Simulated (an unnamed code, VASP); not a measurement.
# BaO in two plane-wave programs

One calculation is typed for both programs; each brings its own data sets. How far apart do they land? The cell is taken from a series of runs on this material, whose earlier steps may have relaxed, scaled, displaced or heated it; both programs get it as it stands.

Main program and level: unnamed code; plane waves, with VASP 6.6.1 beside it; PBEsol.

## Step 1: Starting point

It takes space group Fm-3m (No. 225, cubic). The conventional cell has a = 5.523 Å, b = 5.523 Å, c = 5.523 Å, α = 90.00°, β = 90.00°, γ = 90.00°. Ba has 6 O at 2.76 Å nearest. O has 6 Ba at 2.76 Å nearest. Farther neighbours and most contacts between anions are not listed.

## Step 2: unnamed code: single point, PBEsol

The unnamed code runs on its PAW soft_1 files.

With cell and atoms fixed, the geometry can't cause a difference; cores, projectors, grids and the points listed under the comparison can.

input.yaml reads:

```yaml
crystal:
  lattice:
    - [0.0, 2.7615, 2.7615]
    - [2.7615, 0.0, 2.7615]
    - [2.7615, 2.7615, 0.0]
  atoms:
    - { symbol: Ba, position: [0.0, 0.0, 0.0] }
    - { symbol: O, position: [0.5, 0.5, 0.5] }
kpoints:
  mp_grid: { grid: [7, 7, 7] }
scf:
  occupations: { method: fixed }
hamiltonian:
  xc: pbesol
  pseudopotentials: { kind: paw, paw: { folder: soft_1 }, xc_functional: pbe }
output:
  optics:
    e_range: [0, 14]
    de: 0.025
    sigma: 0.1
    nscf_kmesh: { grid: [8, 8, 8] }
    kdotp_interpolation: "off"
    bands: { spectra_wanted_up_to: 14 }
```

Started as:

```
$ dft run input.yaml --threads 4 --pin off --max-ram 8192MiB --backend cpu --events-out ev --progress --plain --runs-dir out
```

Numbers of over 12 decimals in the logs are rounded to 6 here.

The program printed:

```text
Engine: dft, aarch64-unknown-linux-gnu
Pseudopotentials: kind: paw
Pseudopotential: Ba, paw, valence charge 10, recommended cutoff 420 eV (normal), soft_1/Ba.paw
Pseudopotential: O, paw, valence charge 6, recommended cutoff 420 eV (normal), soft_1/O.paw
Functional definition: PBEsol
  exchange = pbesol_x
  correlation = pbesol_c
Crystal: 2 atoms, lattice volume = 42.118 Å³
Basis set: ecut = 420 eV, 869 PW (Γ)
Bands: 12, of which v1, the nominal top of the filled ones, is band 8 counted from 1 (7 counted from 0)
Symmetry: 48 space group operations
Space group: Fm-3m (ITA 225), of the structure as read, at distance tolerance 3.5e-5 Å
k-points: 20 of 343
Non-local potential: Ba, projectors of the file, l = 0: 3, l = 1: 2, l = 2: 2, l = 3: 2
Non-local potential: O, projectors of the file, l = 0: 2, l = 1: 2, l = 2: 1
PAW form: soft (Blöchl's): semilocal exchange-correlation on the pseudo side does not see the compensation charge
PAW frozen core: Ba, regenerated for the run's functional, and the local potential with it (the file was generated under x = pbe(κ = 0.804, μ = 0.219515), c = pbe(β = 0.066725))
PAW frozen core: O, regenerated for the run's functional, and the local potential with it (the file was generated under x = pbe(κ = 0.804, μ = 0.219515), c = pbe(β = 0.066725))
PAW one-centre angular grid: Ba, 194 points (default); XC on 64 Gauss nodes
PAW one-centre angular grid: O, 110 points (default); XC on 64 Gauss nodes
Initial density: superposition of atomic densities (chi_scale 0.1, normalization cell, long waves kept (reshape's long-wave potential 0.00 eV rms))
Initial wavefunctions: pseudopotential atomic-orbital guess
Functional: x = pbesol(κ = 0.804, μ = 0.123457), c = pbesol(β = 0.046)
SCF iter   1: F=—  HF=-6426.992859 eV  |F-HF|=—  |Δ(HF+E_count)|=         —  Δρ=1.09e-1  dr2=4.41e0  ethr=3.10e-3  ⟨swp⟩=4.5  Hψ=1344  notcnv=0  defer=26
preconditioner: auto → none  [insulator: Δε(μ)=0.718 eV  Ē_g=12.749 eV  n_scr=14 (ndim 8)  ℏωp=21.4 eV  f_vac=0.000  ε∞_Penn≈3.8]
SCF iter   2: F=—  HF=-6427.550543 eV  |F-HF|=—  |Δ(HF+E_count)|=   5.58e-1  Δρ=1.19e-1  dr2=5.94e0  ethr=3.10e-3  ⟨swp⟩=3.6  Hψ=737  notcnv=0  defer=36
SCF iter   3: F=—  HF=-6426.252519 eV  |F-HF|=—  |Δ(HF+E_count)|=    1.30e0  Δρ=2.18e-2  dr2=2.95e-1  ethr=3.10e-3  ⟨swp⟩=2.6  Hψ=494  notcnv=0  defer=33
SCF iter   4: F=—  HF=-6426.273551 eV  |F-HF|=—  |Δ(HF+E_count)|=   2.10e-2  Δρ=1.67e-2  dr2=1.73e-1  ethr=1.85e-3  ⟨swp⟩=2.4  Hψ=521  notcnv=0  defer=32
SCF iter   5: F=—  HF=-6426.242547 eV  |F-HF|=—  |Δ(HF+E_count)|=   3.10e-2  Δρ=6.80e-3  dr2=3.09e-2  ethr=1.08e-3  ⟨swp⟩=1.6  Hψ=261  notcnv=0  defer=18
SCF iter   6: F=—  HF=-6426.236274 eV  |F-HF|=—  |Δ(HF+E_count)|=   6.27e-3  Δρ=4.82e-4  dr2=1.92e-4  ethr=1.93e-4  ⟨swp⟩=2.0  Hψ=334  notcnv=0  defer=35
SCF iter   7: F=—  HF=-6426.236241 eV  |F-HF|=—  |Δ(HF+E_count)|=   3.30e-5  Δρ=1.70e-4  dr2=1.97e-5  ethr=1.20e-6  ⟨swp⟩=2.6  Hψ=343  notcnv=0  defer=36
SCF iter   8: F=—  HF=-6426.236238 eV  |F-HF|=—  |Δ(HF+E_count)|=   2.93e-6  Δρ=1.23e-5  dr2=6.85e-8  ethr=1.23e-7  ⟨swp⟩=2.0  Hψ=296  notcnv=0  defer=5
SCF iter   9: F=—  HF=-6426.236238 eV  |F-HF|=—  |Δ(HF+E_count)|=   2.28e-7  Δρ=7.49e-7  dr2=3.48e-10  ethr=4.28e-10  ⟨swp⟩=2.0  Hψ=387  notcnv=0  defer=4
SCF iter  10: F=-6426.236238 eV  HF=-6426.236238 eV  |F-HF|=0.00e0  |Δ(HF+E_count)|=  8.09e-11  Δρ=1.06e-7  dr2=4.05e-12  ethr=1.00e-12  ⟨swp⟩=4.5  Hψ=1496  notcnv=0
SCF 1 converged in 10 iterations: F = -6426.236238 eV  dr2 = 4.05e-12
  greatest PAW one-centre occupation: 0.956 electrons in one spin orbital (limit 2), on the Ba atom at site 0 (counted from 0), in its partial waves of l = 0
NSCF: frozen V_eff on 29 k-points
SCF converged after 10 iterations
Free energy (F): -6426.236238 eV
Harris-Foulkes:  -6426.236238 eV  (|F-HF|=0.00e0)
Internal energy: -6426.236238 eV  (E = F + TS)
E sigma→0 (E₀):  -6426.236238 eV
Fermi energy:    8.487906 eV
--- Per-component energies (eV) ---
  E_band       = -15.012728
  E_kinetic    = 327.945107
  E_local      = -581.921702  (includes V_loc(G=0)·N_el)
  E_nonlocal   = 147.143550
  E_hartree    = 198.812261
  E_xc         = -268.614990
  E_vxc        = -220.698935  (∫ρ·V_xc dr)
  E_paw        = -5266.465016  (= ΣΔE_a)
  E_vpaw       = -85.106024  (= ΣTr[D̂ρ^β])
  E_aug_tail   = 0.000739  (compensation charges beyond the density's cutoff)
  E_ewald      = -983.322913
  E_core_change = 0.186725  (= ΣΔE_core)
  E_smearing   = -0.000000  (= −TS)
  E_closure    = 0.000000  (closes the sum)
  Σ components = -6426.236238   (vs F -6426.236238, Δ=0.00e0)
--- Band table (eV; the first three rows and the last of 20) ---
  k-point 0: bands = [... 4 lower, -1.6865, 8.0559, 8.0559, 8.0559, 11.9972, 13.2369, 13.2369, 13.2369]
  k-point 1: bands = [... 4 lower, -1.7104, 7.6513, 7.8238, 7.8238, 12.7676, 13.0273, 13.5835, 13.5835]
  k-point 2: bands = [... 4 lower, -1.7630, 6.9715, 7.3667, 7.3667, 12.9093, 14.5078, 14.5078, 14.6701]
  k-point 19: bands = [... 4 lower, -1.8080, 7.1508, 8.0449, 8.3277, 12.5834, 13.6474, 15.6147, 17.3074]
```

The job ended after 1.8 s (4 threads of Arm Neoverse V2, shared host; peak memory 0.3 GiB).

Reading the cycles: dr2 is the Hartree energy of the density residual (eV), the measure of convergence; HF is the Harris–Foulkes estimate of the energy, which meets the free energy F at convergence.

## Step 3: VASP: single point, PBEsol

The same cell, functional and mesh now go to VASP, with its own data sets.

Lines of VASP's logs that name or quote its potential files are left out.

INCAR reads:

```
PREC = Accurate
ENCUT = 520
EDIFF = 1E-6
ISMEAR = 0
SIGMA = 0.01
LREAL = F
LASPH = T
NELM = 80
ALGO = Normal
ISIF = 2
LWAVE = F
LCHARG = F
GGA = PS
NBANDS = 15
```

POSCAR reads:

```
BaO
1.0
    0.0000000000      2.7615000000      2.7615000000
    2.7615000000      0.0000000000      2.7615000000
    2.7615000000      2.7615000000      0.0000000000
Ba O
1 1
Direct
    0.0000000000      0.0000000000      0.0000000000
    0.5000000000      0.5000000000      0.5000000000
```

KPOINTS reads:

```
Automatic mesh
0
Gamma
  7 7 7
```

Potentials, in the order of the species: Ba_sv and O (PBE family, release 64).

Started as:

```
$ mpirun -np 1 vasp_std > vasp.out
```

The program printed:

```text
[banner, memory and clock lines left out]
POSCAR found type information on POSCAR BaO
 POSCAR found :  2 types and       2 ions
|                                                                             |
|                                                                             |
|     You enforced a specific xc type in the INCAR file but a different       |
|     [... a line on the potential file left out ...]
|     I HOPE YOU KNOW WHAT YOU ARE DOING!                                     |
|                                                                             |

 LDA part: xc-table for (Slater+PW92), standard interpolation
 POSCAR, INCAR and KPOINTS ok, starting setup
 FFT: planning ... GRIDC
 FFT: planning ... GRID_SOFT
 FFT: planning ... GRID
 WAVECAR not read
 entering main loop
N       E                     dE             d eps       ncg     rms          rms(c)
DAV:   1     0.720466770608E+02    0.72047E+02   -0.78290E+03   600   0.987E+02
DAV:   2    -0.111235860556E+02   -0.83170E+02   -0.74946E+02   832   0.199E+02
DAV:   3    -0.147263292997E+02   -0.36027E+01   -0.35818E+01   751   0.408E+01
DAV:   4    -0.147632049766E+02   -0.36876E-01   -0.36869E-01   733   0.426E+00
DAV:   5    -0.147638528945E+02   -0.64792E-03   -0.64791E-03   705   0.487E-01    0.908E+00
DAV:   6    -0.126771268649E+02    0.20867E+01   -0.76404E+00   614   0.206E+01    0.629E+00
DAV:   7    -0.124408488660E+02    0.23628E+00   -0.62084E-01   677   0.604E+00    0.227E+00
DAV:   8    -0.123994046360E+02    0.41444E-01   -0.96228E-02   747   0.299E+00    0.517E-01
DAV:   9    -0.123987091129E+02    0.69552E-03   -0.80124E-03   691   0.829E-01    0.168E-01
DAV:  10    -0.123992931312E+02   -0.58402E-03   -0.15938E-03   649   0.303E-01    0.485E-02
DAV:  11    -0.123992723079E+02    0.20823E-04   -0.12916E-04   677   0.994E-02    0.247E-02
DAV:  12    -0.123992719386E+02    0.36937E-06   -0.93221E-06   656   0.264E-02
   1 F= -.12399272E+02 E0= -.12399272E+02  d E =-.496015E-32
```

Hardware: 1 MPI rank of an x86-64 processor (model not recorded), shared host.

OUTCAR, selected parts (step 3):

```text
 ion  position               nearest neighbor table
   1  0.000  0.000  0.000-   2 2.76   2 2.76   2 2.76   2 2.76   2 2.76   2 2.76
   2  0.500  0.500  0.500-   1 2.76   1 2.76   1 2.76   1 2.76   1 2.76   1 2.76

----------------------------------------------------------------------------------------

  volume of cell :      42.1177

  direct lattice vectors                    reciprocal lattice vectors
     0.000000000  2.761500000  2.761500000    -0.181061018  0.181061018  0.181061018
     2.761500000  0.000000000  2.761500000     0.181061018 -0.181061018  0.181061018
     2.761500000  2.761500000  0.000000000     0.181061018  0.181061018 -0.181061018

 Following reciprocal coordinates:
            Coordinates               Weight
  0.000000  0.000000  0.000000      1.000000
  0.142857  0.000000  0.000000      8.000000
  0.285714  0.000000  0.000000      8.000000
  0.428571  0.000000  0.000000      8.000000
  0.142857  0.142857  0.000000      6.000000
  0.285714  0.142857  0.000000     24.000000
  0.428571  0.142857  0.000000     24.000000
 -0.428571  0.142857  0.000000     24.000000
 -0.285714  0.142857  0.000000     24.000000
 -0.142857  0.142857  0.000000     12.000000
  0.285714  0.285714  0.000000      6.000000
  0.428571  0.285714  0.000000     24.000000
 -0.428571  0.285714  0.000000     24.000000
 -0.285714  0.285714  0.000000     12.000000
  0.428571  0.428571  0.000000      6.000000
 -0.428571  0.428571  0.000000     12.000000
  0.428571  0.285714  0.142857     24.000000
 -0.428571  0.285714  0.142857     48.000000
 -0.428571  0.428571  0.142857     24.000000
 -0.285714  0.428571  0.142857     24.000000
   k-points           NKPTS =     20   k-points in BZ     NKDIM =     20   number of bands    NBANDS=     15
   number of dos      NEDOS =    301   number of ions     NIONS =      2
   total plane-waves  NPLWV =  27000
   dimension x,y,z NGX =    30 NGY =   30 NGZ =   30
   dimension x,y,z NGXF=    60 NGYF=   60 NGZF=   60
   ions per type =               1   1
   NGX,Y,Z   is equivalent  to a cutoff of  12.77, 12.77, 12.77 a.u.
[...]
12       9.4963      0.00000
     13      11.4504      0.00000
     14      11.7222      0.00000
     15      15.3889      0.00000

 k-point     8 :      -0.4286    0.1429    0.0000
  band No.  band energies     occupation
      1     -23.7857      2.00000
      2     -13.8715      2.00000
      3      -9.0572      2.00000
      4      -8.7942      2.00000
      5      -8.7303      2.00000
      6      -0.0266      2.00000
      7       0.3509      2.00000
      8       0.6322      2.00000
      9       6.6356      0.00000
     10       7.8474      0.00000
     11       9.0659      0.00000
     12      10.0010      0.00000
     13      12.0320      0.00000
     14      12.9133      0.00000
     15      14.2091      0.00000

 k-point     9 :      -0.2857    0.1429    0.0000
  band No.  band energies     occupation
      1     -23.8487      2.00000
      2     -13.7426      2.00000
      3      -9.0200      2.00000
      4      -8.6911      2.00000
      5      -8.6223      2.00000
      6       0.0187      2.00000
      7       0.3426      2.00000
      8       1.0536      2.00000
      9       6.2395      0.00000
     10       7.7445      0.00000
     11       8.0342      0.00000
     12       8.9872      0.00000
     13      11.2008      0.00000
     14      11.6138      0.00000
     15      15.3349      0.00000

 k-point    10 :      -0.1429    0.1429    0.0000
  band No.  band energies     occupation
      1     -23.9560      2.00000
      2     -13.5041      2.00000
      3      -8.8085      2.00000
      4      -8.5989      2.00000
      5      -8.5504      2.00000
      6       0.4087      2.00000
      7       0.6598      2.00000
      8       1.3185      2.00000
      9       5.9565      0.00000
     10       6.7644      0.00000
     11       7.0732      0.00000
     12       7.9483      0.00000
     13       9.8172      0.00000
     14      10.1679      0.00000
     15      14.4020      0.00000

------------------------ aborting loop because EDIFF is reached ----------------------------------------

  FORCE on cell =-STRESS in cart. coord.  units (eV):
  Direction    XX          YY          ZZ          XY          YZ          ZX
  --------------------------------------------------------------------------------------
  augment    -2.74686    -2.74686    -2.74686    -0.00002    -0.00002    -0.00002
  -------------------------------------------------------------------------------------
  Total        0.1096214      0.1096214      0.1096214     -0.0000000     -0.0000000      0.0000000
  in kB        4.1700445      4.1700445      4.1700445     -0.0000000     -0.0000000      0.0000000
  external PRESSURE =       4.1700445 kB  Pullay stress =       0.0000000 kB

 VOLUME and BASIS-vectors are now :
 -----------------------------------------------------------------------------
  energy-cutoff  :      520.00
  volume of cell :       42.12
      direct lattice vectors                 reciprocal lattice vectors
     0.000000000  2.761500000  2.761500000    -0.181061018  0.181061018  0.181061018
     2.761500000  0.000000000  2.761500000     0.181061018 -0.181061018  0.181061018
     2.761500000  2.761500000  0.000000000     0.181061018  0.181061018 -0.181061018

 POSITION                                       TOTAL-FORCE (eV/Angst)
 -----------------------------------------------------------------------------------
      0.00000      0.00000      0.00000         0.000000      0.000000     -0.000000
      2.76150      2.76150      2.76150        -0.000000      0.000000      0.000000
 -----------------------------------------------------------------------------------
    total drift:                                0.000000      0.000000      0.000000

  FREE ENERGIE OF THE ION-ELECTRON SYSTEM (eV)
  ---------------------------------------------------
  free  energy   TOTEN  =       -12.3992719386 eV

  energy  without entropy=      -12.3992719386  energy(sigma->0) =      -12.39927194

[... 10 further parts left out ...]
```

The run ends at a pressure of 0.42 GPa.

## Step 4: Differences

Known differences besides the potentials themselves: fixed occupations in the unnamed code, narrow Gaussian smearing in VASP; the cutoff is 420 eV in the unnamed code and 520 eV in VASP; the unnamed code makes its cores anew for this functional, VASP keeps those of its PBE data sets. Total energies have different zeros and are not compared.

The two programs side by side:

| quantity | unnamed code | VASP | difference |
| --- | --- | --- | --- |
| gap on the k mesh (eV) | 2.043 | 1.978 | +0.065 |

A gap on the mesh is an upper bound, since the band edges may lie between its points.

## Step 5: Results

```
difference in gap on the k mesh (single point, PBEsol) : 0.065 eV
```

The difference in gap on the k mesh is 0.065 eV (single point, PBEsol), within the 0.08 eV picked in this series as the mark of a large difference. How closely two codes agree says nothing of how well the functional describes the real material.

[Lines on the potential files, build, host, timing and source positions are cut from VASP's logs without a mark.]

[Logs are printed without paths, hosts, clocks, repeated set-up lines and the standing remarks that a program may print on its own settings, such as how far it seeks lower states.]

[Hosts, paths, dates, database ids (printed as entryN), source tags and the programs' standing remarks are cut or masked in the printed files.]

[VASP runs that did not converge can be left out without a line of their own.]
